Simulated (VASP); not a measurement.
# NdAu (Pm-3m) in VASP: single point with r2SCAN

Aim: the single point of NdAu with r2SCAN.

Everything below comes from runs of VASP 6.6.1. Logs are shortened: lines on timing, memory, paths and dates and some standing lists are left out, and cuts for length are marked.

**1. The cell of the first run**

The structure is cubic, space group Pm-3m (No. 221). The conventional cell has a = 3.695 Å, b = 3.695 Å, c = 3.695 Å, α = 90.00°, β = 90.00°, γ = 90.00°. Nd (site symmetry m-3m) has 8 Au at 3.20 Å and 6 Nd at 3.69 Å within 4.2 Å. Within 4.2 Å of Au (site symmetry m-3m) lie 8 Nd at 3.20 Å and 6 Au at 3.69 Å.

**2. Single point, r2SCAN, collinear spin, ferromagnetic start**

POSCAR reads:

```
NdAu
1.0
    3.6947820900      0.0000000000      0.0000000000
    0.0000000000      3.6947820900      0.0000000000
    0.0000000000      0.0000000000      3.6947820900
Nd Au
1 1
Direct
    0.5000000000      0.5000000000      0.5000000000
    0.0000000000      0.0000000000      0.0000000000
```

INCAR.step1 reads:

```
SYSTEM = NdAu
ALGO = Normal
EDIFF = 1E-4
ENCUT = 520
GGA = PE
ISMEAR = -5
ISPIN = 2
LASPH = .True.
LCHARG = .False.
LMAXMIX = 6
LREAL = .False.
LWAVE = .True.
MAGMOM = 3 0
NBANDS = 24
NELM = 150
PREC = Accurate
SIGMA = 0.05
```

INCAR.step2 reads:

```
SYSTEM = NdAu
ALGO = Normal
EDIFF = 1E-6
ENCUT = 520
ISIF = 2
ISMEAR = -1
ISPIN = 2
ISTART = 1
LASPH = .True.
LCHARG = .False.
LMAXMIX = 6
LMIXTAU = .True.
LORBIT = 11
LREAL = .False.
LWAVE = .False.
MAGMOM = 3 0
METAGGA = R2SCAN
NBANDS = 24
NELM = 150
PREC = Accurate
SIGMA = 0.05
```

KPOINTS reads:

```
k-points
0
Gamma
  11 11 11
  0 0 0
```

Potentials or basis: VASP PAW PBE potentials, release 64 (Nd, Au).

Launch:

```bash
cat potpaw_PBE.64/Nd/POTCAR potpaw_PBE.64/Au/POTCAR > POTCAR
cp INCAR.step1 INCAR
mpirun -np 1 vasp_std > vasp.out
cp INCAR.step2 INCAR
mpirun -np 1 vasp_std > vasp.out
```

OUTCAR:

```text
SYSTEM = NdAu
   EDIFF = 1E-6
   ENCUT = 520
   ISIF = 2
   ISMEAR = -1
   ISPIN = 2
   ISTART = 1
   LASPH = .True.
   LORBIT = 11
   LREAL = .False.
   METAGGA = R2SCAN
   NELM = 150
   PREC = Accurate

 ion  position               nearest neighbor table
   1  0.500  0.500  0.500-   2 3.20   2 3.20   2 3.20   2 3.20   2 3.20   2 3.20   2 3.20   2 3.20

   2  0.000  0.000  0.000-   1 3.20   1 3.20   1 3.20   1 3.20   1 3.20   1 3.20   1 3.20   1 3.20

  LATTYP: Found a simple cubic cell.
 ALAT       =     3.6947820900

  Lattice vectors:

 A1 = (   3.6947820900,   0.0000000000,   0.0000000000)
 A2 = (   0.0000000000,   3.6947820900,   0.0000000000)
 A3 = (   0.0000000000,   0.0000000000,   3.6947820900)

Analysis of symmetry for initial positions (statically):
=====================================================================
 Subroutine PRICEL returns:
 Original cell was already a primitive cell.

 Routine SETGRP: Setting up the symmetry group for a
 simple cubic supercell.

 Subroutine GETGRP returns: Found 48 space group operations
 (whereof 48 operations were pure point group operations)
 out of a pool of 48 trial point group operations.

The static configuration has the point symmetry O_h .

Analysis of symmetry for dynamics (positions and initial velocities):
=====================================================================
 Subroutine PRICEL returns:
 Original cell was already a primitive cell.

 Routine SETGRP: Setting up the symmetry group for a
 simple cubic supercell.

 Subroutine GETGRP returns: Found 48 space group operations
 (whereof 48 operations were pure point group operations)
 out of a pool of 48 trial point group operations.

The dynamic configuration has the point symmetry O_h .

Analysis of structural, dynamic, and magnetic symmetry:
=====================================================================
 Subroutine PRICEL returns:
 Original cell was already a primitive cell.

 Routine SETGRP: Setting up the symmetry group for a
 simple cubic supercell.

 Subroutine GETGRP returns: Found 48 space group operations
 (whereof 48 operations were pure point group operations)
 out of a pool of 48 trial point group operations.

The overall configuration has the point symmetry O_h .

 Subroutine INISYM returns: Found 48 space group operations
 (whereof 48 operations are pure point group operations),
 and found     1 'primitive' translations

----------------------------------------------------------------------------------------

                                     Primitive cell

  volume of cell :      50.4390

  direct lattice vectors                    reciprocal lattice vectors
     3.694782090  0.000000000  0.000000000     0.270651956  0.000000000  0.000000000
     0.000000000  3.694782090  0.000000000     0.000000000  0.270651956  0.000000000
     0.000000000  0.000000000  3.694782090     0.000000000  0.000000000  0.270651956

  length of vectors
     3.694782090  3.694782090  3.694782090     0.270651956  0.270651956  0.270651956

  position of ions in fractional coordinates (direct lattice)
     0.500000000  0.500000000  0.500000000
     0.000000000  0.000000000  0.000000000

  ion indices of the primitive-cell ions
   primitive index   ion index
                 1           1
                 2           2

----------------------------------------------------------------------------------------

 KPOINTS: k-points

Automatic generation of k-mesh.
 Grid dimensions read from file:
 generate k-points for:   11   11   11

 Generating k-lattice:

  Cartesian coordinates                     Fractional coordinates (reciprocal lattice)
     0.024604723  0.000000000  0.000000000     0.090909091  0.000000000  0.000000000
     0.000000000  0.024604723  0.000000000     0.000000000  0.090909091  0.000000000
     0.000000000  0.000000000  0.024604723     0.000000000  0.000000000  0.090909091

  Length of vectors
     0.024604723  0.024604723  0.024604723

  Shift w.r.t. Gamma in fractional coordinates (k-lattice)
     0.000000000  0.000000000  0.000000000

 Subroutine IBZKPT returns following result:
 ===========================================

 Found     56 irreducible k-points:

 Following reciprocal coordinates:
            Coordinates               Weight
  0.000000  0.000000  0.000000      1.000000
  0.090909  0.000000  0.000000      6.000000
  0.181818  0.000000  0.000000      6.000000
  0.272727  0.000000  0.000000      6.000000
  0.363636  0.000000  0.000000      6.000000
  0.454545  0.000000  0.000000      6.000000
[... 16 lines left out ...]
  0.181818  0.090909  0.090909     24.000000
  0.272727  0.090909  0.090909     24.000000
 [... further k-points ...]
   k-points           NKPTS =     56   k-points in BZ     NKDIM =     56   number of bands    NBANDS=     24
   number of dos      NEDOS =    301   number of ions     NIONS =      2
   total plane-waves  NPLWV =  21952
   dimension x,y,z NGX =    28 NGY =   28 NGZ =   28
   dimension x,y,z NGXF=    56 NGYF=   56 NGZF=   56
   ions per type =               1   1
   NGX,Y,Z   is equivalent  to a cutoff of  12.60, 12.60, 12.60 a.u.
   NGXF,Y,Z  is equivalent  to a cutoff of  25.20, 25.20, 25.20 a.u.
 SYSTEM =  NdAu
   PREC   = accura    normal or accurate (medium, high low for compatibility)
   ISTART =      1    job   : 0-new  1-cont  2-samecut
   ICHARG =      0    charge: 1-file 2-atom 10-const
   ISPIN  =      2    spin polarized calculation?
   LNONCOLLINEAR =      F non collinear calculations
   LSORBIT =      F    spin-orbit coupling
   LASPH  =      T    aspherical Exc in radial PAW
   ENCUT  =  520.0 eV  38.22 Ry    6.18 a.u.   6.87  6.87  6.87*2*pi/ulx,y,z
   NELM   =    150;   NELMIN=  2; NELMDL=  0     # of ELM steps
   EDIFF  = 0.1E-05   stopping-criterion for ELM
   LREAL  =      F    real-space projection
[... 7 lines left out ...]
   TEBEG  =    0.0;   TEEND  =   0.0 temperature during run
   PSTRESS=    0.0 pullay stress
   NELECT =      25.0000    total number of electrons
   NUPDOWN=      -1.0000    fix difference up-down
   EMIN   =  10.00;   EMAX   =-10.00  energy-range for DOS
   EFERMI =   0.00;   METHOD = LEGACY
   ISMEAR =    -1;   SIGMA  =   0.05  broadening in eV -4-tet -1-fermi 0-gaus
   EFERMI_NEDOS =   21; number of points for ismear=-14 and -15
   IALGO  =     38    algorithm
   IMIX   =      4    mixing-type and parameters
     AMIX     =   0.40;   BMIX     =  1.00
     AMIX_MAG =   1.60;   BMIX_MAG =  1.00
  volume/ion in A,a.u.               =      25.22       170.19
  Fermi-wavevector in a.u.,A,eV,Ry     =   1.295585  2.448301 22.837940  1.678541
  Thomas-Fermi vector in A             =   2.427096
   LORBIT       =     11    0 simple, 1 ext, 2 COOP (PROOUT), +10 PAW based schemes
   METAGGA = R2SCAN    functional components
   LHFCALC =     F    Hartree Fock is set to
   AEXX    =    0.0000 exact exchange contribution
   IVDW    =     0    specifies the selected vdW correction
   LEPSILON=     F    determine dielectric tensor
   LRPA    =     F    only Hartree local field effects (RPA)
 spin polarized calculation
  energy-cutoff  :      520.00
  volume of cell :       50.44
 maximum number of plane-waves:      1374
 NGX is ok and might be reduce to    28
   NGX = 13   NGY = 13   NGZ = 13

 number of electron      25.0000001 magnetization       3.9368381

 Free energy of the ion-electron system (eV)
  ---------------------------------------------------
  ext. energy  EPLUGINS =         0.00000000
  ---------------------------------------------------
  free energy    TOTEN  =       -85.33696653 eV

  energy without entropy =      -85.28882430  energy(sigma->0) =      -85.31289541

 E-fermi :   6.6087     XC(G=0): -11.5881

 val. band max:        6.6079203212   @ k =   0.3636   0.1818   0.0000
 cond. band min:       6.6102672867   @ k =   0.4545   0.3636   0.0909
 fundamental gap:      0.0023469655
 Fermi energy:         6.6086986168

 spin component 1

 k-point     1 :       0.0000    0.0000    0.0000
  band No.  band energies     occupation
      1     -31.8233      1.00000
      2     -12.4132      1.00000
      3     -12.4119      1.00000
      4     -12.4119      1.00000
      5      -0.5391      1.00000
      6       0.8737      1.00000
[... 16 lines left out ...]
     23      13.0146      0.00000
     24      13.0147      0.00000

 k-point     2 :       0.0909    0.0000    0.0000
  band No.  band energies     occupation
      1     -31.8196      1.00000
      2     -12.4690      1.00000
      3     -12.4099      1.00000
      4     -12.4086      1.00000
      5      -0.3903      1.00000
      6       0.8998      1.00000
[... 16 lines left out ...]
     23      12.4645      0.00000
     24      13.9225      0.00000
[... 565 lines left out ...]
     23      12.9540      0.00000
     24      14.6509      0.00000

 k-point    24 :       0.2727    0.0909    0.0909
  band No.  band energies     occupation
      1     -31.7901      1.00000
      2     -12.7907      1.00000
      3     -12.4375      1.00000
      4     -12.4321      1.00000
      5       0.7767      1.00000
      6       1.1601      1.00000
[... 16 lines left out ...]
     23      12.3870      0.00000
     24      15.4865      0.00000

 [... further k-points ...]

 spin component 2

 k-point     1 :       0.0000    0.0000    0.0000
  band No.  band energies     occupation
      1     -29.9871      1.00000
      2     -11.0317      1.00000
      3     -11.0317      1.00000
      4     -11.0315      1.00000
      5      -0.0853      1.00000
      6       0.9819      1.00000
[... 16 lines left out ...]
     23      13.9458      0.00000
     24      13.9459      0.00000

 k-point     2 :       0.0909    0.0000    0.0000
  band No.  band energies     occupation
      1     -29.9830      1.00000
      2     -11.0957      1.00000
      3     -11.0282      1.00000
      4     -11.0280      1.00000
      5       0.0658      1.00000
      6       1.0037      1.00000
[... 16 lines left out ...]
     23      13.5062      0.00000
     24      14.7551      0.00000
[... 565 lines left out ...]
     23      13.9018      0.00000
     24      15.4556      0.00000

 k-point    24 :       0.2727    0.0909    0.0909
  band No.  band energies     occupation
      1     -29.9496      1.00000
      2     -11.4526      1.00000
      3     -11.0595      1.00000
      4     -11.0533      1.00000
      5       1.1621      1.00000
      6       1.2324      1.00000
[... 16 lines left out ...]
     23      13.4581      0.00000
     24      16.2195      0.00000

 [... further k-points ...]
[... 5 lines left out ...]
  --------------------------------------------------------------------------------------
  -------------------------------------------------------------------------------------
  Total        0.4765958      0.4765958      0.4765958      0.0000000     -0.0000000      0.0000000
  in kB       15.1388994     15.1388994     15.1388994      0.0000000     -0.0000000      0.0000000
  external PRESSURE =      15.1388994 kB  Pullay stress =       0.0000000 kB

 VOLUME and BASIS-vectors are now :
 -----------------------------------------------------------------------------
  energy-cutoff  :      520.00
  volume of cell :       50.44
      direct lattice vectors                 reciprocal lattice vectors
     3.694782090  0.000000000  0.000000000     0.270651956  0.000000000  0.000000000
     0.000000000  3.694782090  0.000000000     0.000000000  0.270651956  0.000000000
     0.000000000  0.000000000  3.694782090     0.000000000  0.000000000  0.270651956

 POSITION                                       TOTAL-FORCE (eV/Angst)
 -----------------------------------------------------------------------------------
      1.84739      1.84739      1.84739         0.000000      0.000000      0.000000
      0.00000      0.00000      0.00000         0.000000      0.000000      0.000000
 -----------------------------------------------------------------------------------
    total drift:                               -0.000000      0.000000      0.000000

  FREE ENERGIE OF THE ION-ELECTRON SYSTEM (eV)
  ---------------------------------------------------
  free  energy   TOTEN  =       -85.3369665316 eV

  energy  without entropy=      -85.2888242968  energy(sigma->0) =      -85.31289541

 total charge

# of ion       s       p       d       f       tot
--------------------------------------------------
    1        2.026   5.413   0.397   3.406  11.242
    2        0.800   0.285   8.665   0.000   9.750
--------------------------------------------------
tot          2.825   5.698   9.063   3.406  20.992

 magnetization (x)

# of ion       s       p       d       f       tot
--------------------------------------------------
    1       -0.014  -0.245   0.099   3.369   3.209
    2       -0.016   0.063  -0.020   0.000   0.026
--------------------------------------------------
tot         -0.030  -0.182   0.079   3.369   3.235
```

Wall time 7.3 min (1 thread of Intel Xeon 6975P-C (Granite Rapids), shared host); peak memory 0.28 GiB.

What came out:

| Quantity | Value |
| --- | --- |
| Free energy | -85.3370 eV |
| Pressure | 1.5 GPa |
| Net moment | 3.94 μB per cell |
| Site moments | Nd +3.21; Au +0.03 μB |
| Valence electrons inside the program's atomic spheres | Nd 11.24; Au 9.75 |

Caveat: the magnetic or orbital state may not be the lowest; the PAW data sets were made with another functional, which shifts forces and pressure a little; spin-orbit coupling is left out, which moves the levels of the heavy elements; semilocal functionals describe open f shells poorly, which spoils levels, moments and volumes. The state reached can hang on the start; a lower one may exist.
